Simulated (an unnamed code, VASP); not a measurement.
**Al31HO48 (V_Al-H) in two plane-wave programs**

One calculation is typed for both programs; each brings its own data sets. How far apart do they land? Of the first pair: The cell is taken from a series of runs on this material, whose earlier steps may have relaxed, scaled, displaced or heated it; both programs get it as it stands.

Calculated with the unnamed code; plane waves, with VASP 6.6.1 beside it; PBEsol.

### 1. Starting point

The cell holds 80 atoms: 31 Al, 48 O and 1 H. Its edges and angles: a = 10.280 Å, b = 10.280 Å, c = 10.280 Å, α = 55.3°, β = 55.3°, γ = 55.3°. It derives from Al2O3 (Al2O3 (R-3c)). Nearest the centre at fractional (0.426, 0.426, 0.426): H80 at 1.04 Å, O60 at 1.88 Å, O43 at 1.97 Å, O45 at 2.01 Å, O41 at 2.12 Å, O44 at 2.13 Å, O58 at 2.15 Å, Al1 at 2.60 Å.

As a file:

```xyz
80
Lattice="4.7739 2.7562 8.6765 -4.7739 2.7562 8.6765 0.0000 -5.5124 8.6765" Properties=species:S:1:pos:R:3 pbc="T T T"
Al   -0.0004    0.0036    8.4895
Al    0.0003   -0.0047    1.9174
Al    0.0101   -0.0008    4.5764
Al    0.0053   -2.7730   12.7526
Al   -0.0177   -2.7614   15.4137
Al    0.0020   -2.7473    6.2409
Al   -0.0168   -2.7887    8.8857
Al   -2.4008    1.3740   12.7625
Al   -2.3757    1.3894   15.4217
Al   -2.3710    1.3741    6.2477
Al   -2.4064    1.4254    8.8819
Al   -2.3704   -1.3688   17.0984
Al   -2.3933   -1.3795   19.7484
Al   -2.3156   -1.3333   10.6051
Al   -2.3740   -1.3743   13.2628
Al    2.4107    1.4186   12.7827
Al    2.4014    1.3648   15.4259
Al    2.3799    1.3642    6.2516
Al    2.4437    1.3631    8.8938
Al    2.3805   -1.3728   17.1079
Al    2.3882   -1.3763   19.7559
Al    2.3541   -1.3831   10.5808
Al    2.4044   -1.4019   13.2757
Al    0.0109    2.7392   17.1113
Al    0.0120    2.7416   19.7576
Al    0.0085    2.7109   10.5903
Al    0.0112    2.7596   13.2807
Al    0.0090    0.0126   21.4548
Al    0.0048   -0.0027   24.1040
Al    0.0067    0.0003   14.9403
Al    0.0138    0.0038   17.6013
O     0.9358   -1.3766    5.4095
O     1.6641    0.1122    7.5826
O    -1.6479   -0.1161    5.4111
O     0.7347    1.4950    5.4064
O    -0.7250   -1.4984    7.5755
O    -0.9313    1.3782    7.5650
O     0.9288   -4.1391    9.7454
O     1.6566   -2.6331   11.9140
O    -1.6532   -2.8652    9.7517
O     0.7857   -1.3189    9.6338
O    -0.7317   -4.2652   11.9207
O    -0.9864   -1.4835   11.9331
O    -1.5326    0.0000    9.6169
O    -0.7898    1.6449   11.9314
O    -4.0485    1.2680    9.7447
O    -1.6522    2.8777    9.7458
O    -3.1057   -0.1101   11.9169
O    -3.3191    2.7618   11.9210
O    -1.4600   -2.7561   14.1039
O    -0.7215   -1.2620   16.2570
O    -4.0397   -1.4880   14.0907
O    -1.6397    0.1244   14.0807
O    -3.1162   -2.8593   16.2571
O    -3.2988   -0.0090   16.2380
O     3.3133   -0.0112    9.7638
O     4.0459    1.4789   11.9194
O     0.7468    1.3647    9.6029
O     3.1239    2.8713    9.7442
O     1.6773   -0.0974   11.9271
O     1.4653    2.7519   11.9137
O     3.3195   -2.7687   14.1046
O     4.0374   -1.2716   16.2552
O     0.7345   -1.4855   14.0786
O     3.1208    0.1099   14.0838
O     1.6541   -2.8635   16.2466
O     1.4653   -0.0027   16.2595
O     0.9340    1.3707   14.0818
O     1.6489    2.8618   16.2387
O    -1.6481    2.6479   14.1093
O     0.7393    4.2498   14.0950
O    -0.7220    1.2607   16.2666
O    -0.9145    4.1257   16.2636
O     0.9315   -1.3788   18.4321
O     1.6517    0.1054   20.5951
O    -1.6483   -0.1156   18.4307
O     0.7509    1.4944   18.4414
O    -0.7320   -1.4843   20.5895
O    -0.9435    1.3788   20.6092
H     0.6919   -0.0632   11.8571
```

### 2. VASP: single point, PBEsol, pair 1

With cell and atoms fixed, the geometry can't cause a difference; cores, projectors, grids and the points listed under the comparison can.

Lines of VASP's logs that name or quote its potential files are left out.

INCAR

```
SYSTEM = Al31HO48
PREC = Accurate
ENCUT = 520
EDIFF = 1E-06
NELM = 120
ISMEAR = -1
SIGMA = 0.01
LREAL = Auto
ALGO = Normal
GGA = PS
NBANDS = 248
LORBIT = 11
LWAVE = .FALSE.
LCHARG = .FALSE.
ISIF = 2
ISYM = 0
LASPH = .TRUE.
GGA_COMPAT = .FALSE.
KPAR = 4
```

POSCAR

```
Al31HO48
1.0
    4.7738674274      2.7561936443      8.6765380597
   -4.7738674274      2.7561936443      8.6765380597
    0.0000000000     -5.5123872885      8.6765380597
Al O H
31 48 1
Direct
    0.3263276680      0.3264069072      0.3257100730
    0.0734070855      0.0733532854      0.0742314360
    0.1768214475      0.1747121692      0.1759075057
    0.3227965162      0.3216899166      0.8252982261
    0.4233231060      0.4270333894      0.9261192595
    0.0738361770      0.0734259253      0.5720214586
    0.1709759922      0.1744890324      0.6786369437
    0.3219431838      0.8248412456      0.3241337258
    0.4276656208      0.9253035876      0.4244321660
    0.0747880830      0.5714401352      0.0738366291
    0.1753771900      0.6794599356      0.1688345910
    0.3258422573      0.8223827269      0.8224171268
    0.4246044096      0.9259364336      0.9255225718
    0.0842787633      0.5693267125      0.5686710858
    0.1777785186      0.6750611992      0.6757400710
    0.8293558518      0.3243739564      0.3195158558
    0.9266751787      0.4236423976      0.4275706781
    0.5719284054      0.0733974778      0.0751888325
    0.6800517405      0.1681517426      0.1768312351
    0.8235628761      0.3249039691      0.8232734302
    0.9258895313      0.4256160991      0.9254260802
    0.5694187063      0.0762873398      0.5737608747
    0.6770788443      0.1734211603      0.6795738057
    0.8241633822      0.8218791330      0.3260958427
    0.9260843494      0.9235687516      0.4274723572
    0.5716747060      0.5698870251      0.0790045389
    0.6782635785      0.6759139016      0.1764661836
    0.8259516017      0.8240606531      0.8227284709
    0.9263589616      0.9253543852      0.9263539377
    0.5746934604      0.5732960963      0.5739326827
    0.6778761139      0.6749881231      0.6757395869
    0.2225986542      0.0265657666      0.3743041465
    0.4723852618      0.1237986065      0.2777368409
    0.0282716640      0.3734535158      0.2219230051
    0.3750572102      0.2211514560      0.0269004275
    0.1244892417      0.2763615231      0.4722536071
    0.2764240952      0.4715082346      0.1239550994
    0.2213841057      0.0268269304      0.8749809761
    0.4719945812      0.1249841885      0.7761514469
    0.0282278271      0.3745332021      0.7211602528
    0.3726437602      0.2080639251      0.5296197309
    0.1234112300      0.2766866445      0.9738001853
    0.2654223400      0.4720523811      0.6378554079
    0.2089447239      0.5299763345      0.3694534435
    0.4751253187      0.6405635203      0.2594403980
    0.0270112208      0.8750719307      0.2210224636
    0.3753769756      0.7214764685      0.0263799556
    0.1258880223      0.7764419552      0.4711320099
    0.2773522935      0.9726197620      0.1239667183
    0.2222613938      0.5281026401      0.8751567609
    0.4726749139      0.6238127062      0.7771872603
    0.0282542821      0.8744563443      0.7212855674
    0.3767369207      0.7202083794      0.5259074847
    0.1252832069      0.7780361257      0.9703639865
    0.2777751622      0.9687957385      0.6249138426
    0.7214452525      0.0274009170      0.3764602109
    0.9711019629      0.1235970099      0.2790549828
    0.5296610209      0.3732343386      0.2038691248
    0.8751630143      0.2207942978      0.0270924340
    0.6280006018      0.2766492136      0.4699894820
    0.7775762313      0.4706315283      0.1248873598
    0.7221166843      0.0267699409      0.8767160265
    0.9704601384      0.1247236419      0.7782798879
    0.5279686474      0.3741117123      0.7205218554
    0.8745753716      0.2208564862      0.5277748957
    0.6242441993      0.2777637496      0.9704625634
    0.7779596944      0.4710205839      0.6249845520
    0.7217030647      0.5260596299      0.3752147922
    0.9696094407      0.6242012300      0.2777527621
    0.5295475806      0.8747807080      0.2218145217
    0.8759115445      0.7210566682      0.0275270381
    0.6255421571      0.7767738218      0.4724585082
    0.7785181651      0.9700720255      0.1258447153
    0.7223103323      0.5271838026      0.8748692313
    0.9705874131      0.6245919910      0.7784767994
    0.5284432903      0.8737108709      0.7220425503
    0.8774914479      0.7201931622      0.5277491650
    0.6245742385      0.7779187156      0.9705121858
    0.7763148292      0.9739521034      0.6250109886
    0.5241637574      0.3792336574      0.4631684181
```

KPOINTS

```
Points of the shifted mesh
8
Reciprocal
 0.2500000000  0.2500000000  0.2500000000 1
 0.2500000000  0.2500000000  0.7500000000 1
 0.2500000000  0.7500000000  0.2500000000 1
 0.2500000000  0.7500000000  0.7500000000 1
 0.7500000000  0.2500000000  0.2500000000 1
 0.7500000000  0.2500000000  0.7500000000 1
 0.7500000000  0.7500000000  0.2500000000 1
 0.7500000000  0.7500000000  0.7500000000 1
```

The projector-augmented-wave data sets are Al, O and H (PBE family, release 64).

Run with:

```
$ mpirun -np 8 vasp_std
```

Numbers of over 12 decimals in the logs are rounded to 6 here.

The log of the run:

```text
[banner, memory and clock lines left out]
running    8 mpi-ranks, on    1 nodes
[...]
|                                                                             |
|           W    W    AA    RRRRR   N    N  II  N    N   GGGG   !!!           |
|           W    W   A  A   R    R  NN   N  II  NN   N  G    G  !!!           |
|           W    W  A    A  R    R  N N  N  II  N N  N  G       !!!           |
|           W WW W  AAAAAA  RRRRR   N  N N  II  N  N N  G  GGG   !            |
|           WW  WW  A    A  R   R   N   NN  II  N   NN  G    G                |
|           W    W  A    A  R    R  N    N  II  N    N   GGGG   !!!           |
|                                                                             |
|     For optimal performance we recommend to set                             |
|       NCORE = 2 up to number-of-cores-per-socket                            |
|     NCORE specifies how many cores store one orbital (NPAR=cpu/NCORE).      |
|     This setting can greatly improve the performance of VASP for DFT.       |
[...]
|                                                                             |
|     You enforced a specific xc type in the INCAR file but a different       |
|     [... a line on the potential file left out ...]
|     I HOPE YOU KNOW WHAT YOU ARE DOING!                                     |
|                                                                             |

 LDA part: xc-table for (Slater+PW92), standard interpolation
 POSCAR, INCAR and KPOINTS ok, starting setup
[...]
entering main loop
       N       E                     dE             d eps       ncg     rms          rms(c)
DAV:   1     0.202968313016E+04    0.20297E+04   -0.20259E+05  3984   0.147E+03
DAV:   2    -0.530368613041E+03   -0.25601E+04   -0.25025E+04  4680   0.322E+02
DAV:   3    -0.672899483084E+03   -0.14253E+03   -0.14158E+03  4816   0.795E+01
DAV:   4    -0.674618027468E+03   -0.17185E+01   -0.17131E+01  4728   0.948E+00
[...]
DAV:  29    -0.618895539821E+03    0.20495E-05   -0.22409E-06  2224   0.205E-03    0.330E-02
DAV:  30    -0.618895537748E+03    0.20733E-05   -0.21612E-05  2464   0.293E-03    0.544E-03
DAV:  31    -0.618895538232E+03   -0.48412E-06   -0.90419E-07  2184   0.139E-03
   1 F= -.61889554E+03 E0= -.61889007E+03  d E =-.109440E-01
```

Hardware: 8 MPI ranks of Intel Xeon 6975P-C (Granite Rapids), shared host.

OUTCAR, selected parts (step 2):

```text
  FREE ENERGIE OF THE ION-ELECTRON SYSTEM (eV)
  ---------------------------------------------------
  free  energy   TOTEN  =      -618.8955382322 eV

  energy  without entropy=     -618.8845942242  energy(sigma->0) =     -618.89006623
```

The run ends at a pressure of 0.85 GPa, with forces up to 0.77 eV/Å.

### 3. The unnamed code: single point, PBEsol, pair 1

The unnamed code runs on its default PAW (the set named soft_2) files.

The same cell, functional, mesh and smearing now go to the unnamed code.

input.yaml

```yaml
crystal:
  checkpoint: "../qp1_M1.relax.run"
  host: checkpoint
basis:
  ecutwfc: 420
  xc_grid: 2
hamiltonian:
  xc: pbesol
kpoints:
  mp_grid: { grid: [2, 2, 2], shift: [0.5, 0.5, 0.5] }
scf:
  occupations: { method: fermi_dirac, width: 0.01 }
  max_iter: 80
output:
  forces: true
  eigenvalues: true
  charged_corrections: { defect_position: [0.426048, 0.426048, 0.426048] }
checkpoint:
  read: "../qp1_M1.relax.run"
  write: "../qp1_M1.point_neutral.run"
  compress: false
  write_wavefunctions: false
  write_every: 100000
```

Run with:

```
$ dft run input.yaml --threads 8 --pin off --max-ram 22609MiB --backend cpu --events-out ev --progress --plain --runs-dir out
```

The log of the run:

```text
Warning: checkpoint.read: spin treatment differs: saved collinear, current unpolarized; the saved charge density seeds this run and the saved magnetisation is not carried: this deck is unpolarised; the saved density holds an absolute magnetisation of 2.7e0 μB; saved orbitals and DFT+U occupations are not carried; the saved PAW projector densities are carried summed over spin
checkpoint.read: the saved state was converged at a total charge of 1 e, and this run's is 0 e: a saved density that it takes is scaled to its electron count
crystal.checkpoint: the structure is that of <dir>, a `relax` run, at its step 11: its result, under pbesol at a charge of 1 e; 80 atoms read, 0 with a starting moment; this deck's charge is 0 e; crystal.structure_sha256 for this input is
Engine: dft, aarch64-unknown-linux-gnu
Pseudopotentials: kind: paw
Pseudopotential: Al, paw, valence charge 3, recommended cutoff 420 eV (normal), Al.paw
Pseudopotential: O, paw, valence charge 6, recommended cutoff 420 eV (normal), O.paw
Pseudopotential: H, paw, valence charge 1, recommended cutoff 420 eV (normal), H.paw
Functional definition: PBEsol
  exchange = pbesol_x
  correlation = pbesol_c
Crystal: 80 atoms, lattice volume = 684.980 Å³
Basis set: ecut = 420 eV, 13367 PW (Γ), exchange–correlation on 144×144×144 points (8 copies of the dense FFT grid, shifted against one another)
Bands: 271, of which v1, the nominal top of the filled ones, is band 191 counted from 1 (190 counted from 0)
Symmetry: 1 space group operations
Space group: P1 (ITA 1), of the structure as read, at distance tolerance 8.8e-5 Å
k-points: 4 of 8 (time reversal used)
Non-local potential: Al, projectors of the file, l = 0: 2, l = 1: 2, l = 2: 1
Non-local potential: O, projectors of the file, l = 0: 2, l = 1: 2, l = 2: 1
Non-local potential: H, projectors of the file, l = 0: 2, l = 1: 1
PAW form: soft (Blöchl's): semilocal exchange-correlation on the pseudo side does not see the compensation charge
PAW frozen core: Al, regenerated for the run's functional, and the local potential with it (the file was generated under x = pbe(κ = 0.804, μ = 0.219515), c = pbe(β = 0.066725))
PAW frozen core: O, regenerated for the run's functional, and the local potential with it (the file was generated under x = pbe(κ = 0.804, μ = 0.219515), c = pbe(β = 0.066725))
PAW one-centre angular grid: Al, 110 points (default); XC on 64 Gauss nodes
PAW one-centre angular grid: O, 110 points (default); XC on 64 Gauss nodes
PAW one-centre angular grid: H, 110 points (default); XC on 64 Gauss nodes
Initial density: read from a saved state, or passed on in memory by an earlier SCF of this step, an earlier step, the calling program or the single point that the run made first
Initial wavefunctions: pseudopotential atomic-orbital guess
Functional: x = pbesol(κ = 0.804, μ = 0.123457), c = pbesol(β = 0.046)
iter 1 solved again at ethr=8.73e-4 eV; its pass at ethr=3.10e-3 eV (dr2=3.33e0 eV) is discarded
SCF iter   1: F=—  HF=-43312.659092 eV  |F-HF|=—  |Δ(HF+E_count)|=         —  Δρ=1.80e-2  dr2=3.33e0  ethr=8.73e-4  ⟨swp⟩=6.2  Hψ=6862  notcnv=0
preconditioner: auto → Kerker (q_TF=auto, 2.475 Å⁻¹)  [metal: Δε(μ)=0.008 eV  Ē_g=17.278 eV  σ=0.010 eV  W_gap=0.21  n_scr=174 (ndim 8)  ℏωp=27.7 eV  f_vac=0.000  D(μ)=31.78/eV (n_scr^D=284)]
SCF iter   2: F=—  HF=-43312.387792 eV  |F-HF|=—  |Δ(HF+E_count)|=   2.71e-1  Δρ=8.72e-3  dr2=8.96e-1  ethr=8.71e-4  ⟨swp⟩=1.5  Hψ=1136  notcnv=0  defer=5
SCF iter   3: F=—  HF=-43312.327477 eV  |F-HF|=—  |Δ(HF+E_count)|=   6.03e-2  Δρ=3.98e-3  dr2=3.65e-1  ethr=2.34e-4  ⟨swp⟩=3.0  Hψ=1198  notcnv=0  defer=74
preconditioner: auto → Resta (q_TF=auto, 2.475 Å⁻¹)  ε∞=3.6  [insulator: Δε(μ)=0.030 eV  Ē_g=17.303 eV  σ=0.010 eV  W_gap=0.63  n_scr=174 (ndim 8)  ℏωp=27.7 eV  f_vac=0.000  D(μ)=26.53/eV (n_scr^D=210)  ε∞_Penn≈3.6]
SCF iter   4: F=—  HF=-43312.279516 eV  |F-HF|=—  |Δ(HF+E_count)|=   4.80e-2  Δρ=4.35e-3  dr2=2.09e-1  ethr=9.56e-5  ⟨swp⟩=1.5  Hψ=1137  notcnv=0  defer=246
SCF iter   5: F=—  HF=-43312.262061 eV  |F-HF|=—  |Δ(HF+E_count)|=   1.75e-2  Δρ=3.37e-3  dr2=8.42e-2  ethr=5.48e-5  ⟨swp⟩=2.2  Hψ=865  notcnv=0  defer=91
automatic band count: iteration 5 solves 221 bands in place of 271: the levels show a gap, and the empty bands left out lie too high to hold charge; the band table lists the bands solved (type scf.n_extra_bands for more)
SCF iter   6: F=—  HF=-43312.259621 eV  |F-HF|=—  |Δ(HF+E_count)|=   2.44e-3  Δρ=1.23e-3  dr2=9.53e-3  ethr=2.20e-5  ⟨swp⟩=2.0  Hψ=799  notcnv=0  defer=97
SCF iter   7: F=—  HF=-43312.259241 eV  |F-HF|=—  |Δ(HF+E_count)|=   3.80e-4  Δρ=5.49e-4  dr2=2.71e-3  ethr=2.49e-6  ⟨swp⟩=1.2  Hψ=791  notcnv=0  defer=97
SCF iter   8: F=—  HF=-43312.259214 eV  |F-HF|=—  |Δ(HF+E_count)|=   2.76e-5  Δρ=3.01e-4  dr2=7.37e-4  ethr=7.08e-7  ⟨swp⟩=1.0  Hψ=787  notcnv=0  defer=97
[...]
atom  71  Al    -0.03361245    -0.00188799     0.03267187
  atom  72  Al    -0.06217479    -0.03547284    -0.07777417
  atom  73  Al     0.02572469    -0.05004158     0.12409192
  atom  74  O      0.00922105     0.09209649    -0.02176389
  atom  75  O     -0.18330498    -0.06886665     0.11405638
  atom  76  O      0.01043248     0.02217677    -0.02217687
  atom  77  O     -0.17874423    -0.04167487    -0.07494534
  atom  78  O      0.05097537     0.41444074     0.13746528
  atom  79  O      0.03104585     0.07990353     0.02440458
  atom  80  H     -0.18860688     0.05237084    -0.07553977
  max |Σ_I F_I| component: 3.46e-5 eV/Å
--- Band table (eV) ---
  k-point 0: bands = [... 187 lower, 7.2364, 7.4683, 7.5037, 7.5468, 7.6383, 13.6702, 15.1369, 16.1199, ... 26 higher]
  k-point 1: bands = [... 187 lower, 7.2032, 7.3873, 7.4776, 7.5562, 7.5867, 14.5538, 15.0332, 15.4748, ... 26 higher]
  k-point 2: bands = [... 187 lower, 7.1986, 7.4114, 7.4808, 7.5522, 7.6310, 14.5552, 15.0466, 15.4945, ... 26 higher]
  k-point 3: bands = [... 187 lower, 7.2523, 7.4133, 7.4897, 7.5292, 7.5856, 14.5540, 15.0519, 15.4849, ... 26 higher]
```

Run time: 30 s. Hardware: 8 threads of Arm Neoverse V2, shared host; peak memory 3.6 GiB.

### 4. Side by side

Known differences besides the potentials themselves: the cutoff is 420 eV in the unnamed code and 520 eV in VASP (PREC = Accurate, projectors in real space); the unnamed code makes its cores anew for this functional, VASP keeps those of its PBE data sets. Total energies have different zeros and are not compared.

Both answers:

```
              quantity  unnamed  VASP  difference
gap on the k mesh (eV)   0.029  0.029       0.000
```

Forces on 10 of the 80 atoms, those with the largest forces and the largest differences (eV/Å; atoms numbered as in POSCAR):

```
atom         unnamed x, y, z            VASP x, y, z
 Al1     0.058, 0.011, 0.769     0.059, 0.010, 0.768
 Al8    0.523, 0.059, -0.344    0.519, 0.055, -0.340
Al11    0.332, -0.412, 0.300    0.328, -0.402, 0.298
Al14    0.490, 0.317, -0.108    0.489, 0.317, -0.108
Al19    -0.677, 0.129, 0.092    -0.669, 0.130, 0.089
Al22   -0.452, 0.118, -0.206   -0.444, 0.130, -0.189
Al26   -0.081, -0.584, 0.045   -0.081, -0.581, 0.046
Al27  -0.303, -0.162, -0.535  -0.300, -0.156, -0.533
 O60    0.261, -0.036, 0.165    0.342, -0.047, 0.182
 H80   -0.189, 0.052, -0.076   -0.290, 0.058, -0.091
```

The forces differ by 9.7 meV/Å r.m.s., which is 6.0 % of the r.m.s. force of 0.161 eV/Å (both taken over all components). A gap on the mesh is an upper bound, since the band edges may lie between its points.

(Part 1 of 3 ends here.)

[Lines on the potential files, build, host, timing and source positions are cut from VASP's logs without a mark.]

[Logs are printed without paths, hosts, clocks, repeated set-up lines and the standing remarks that a program may print on its own settings, such as how far it seeks lower states.]

[Hosts, paths, dates, database ids (printed as entryN), source tags and the programs' standing remarks are cut or masked in the printed files.]

[VASP runs that did not converge can be left out without a line of their own.]
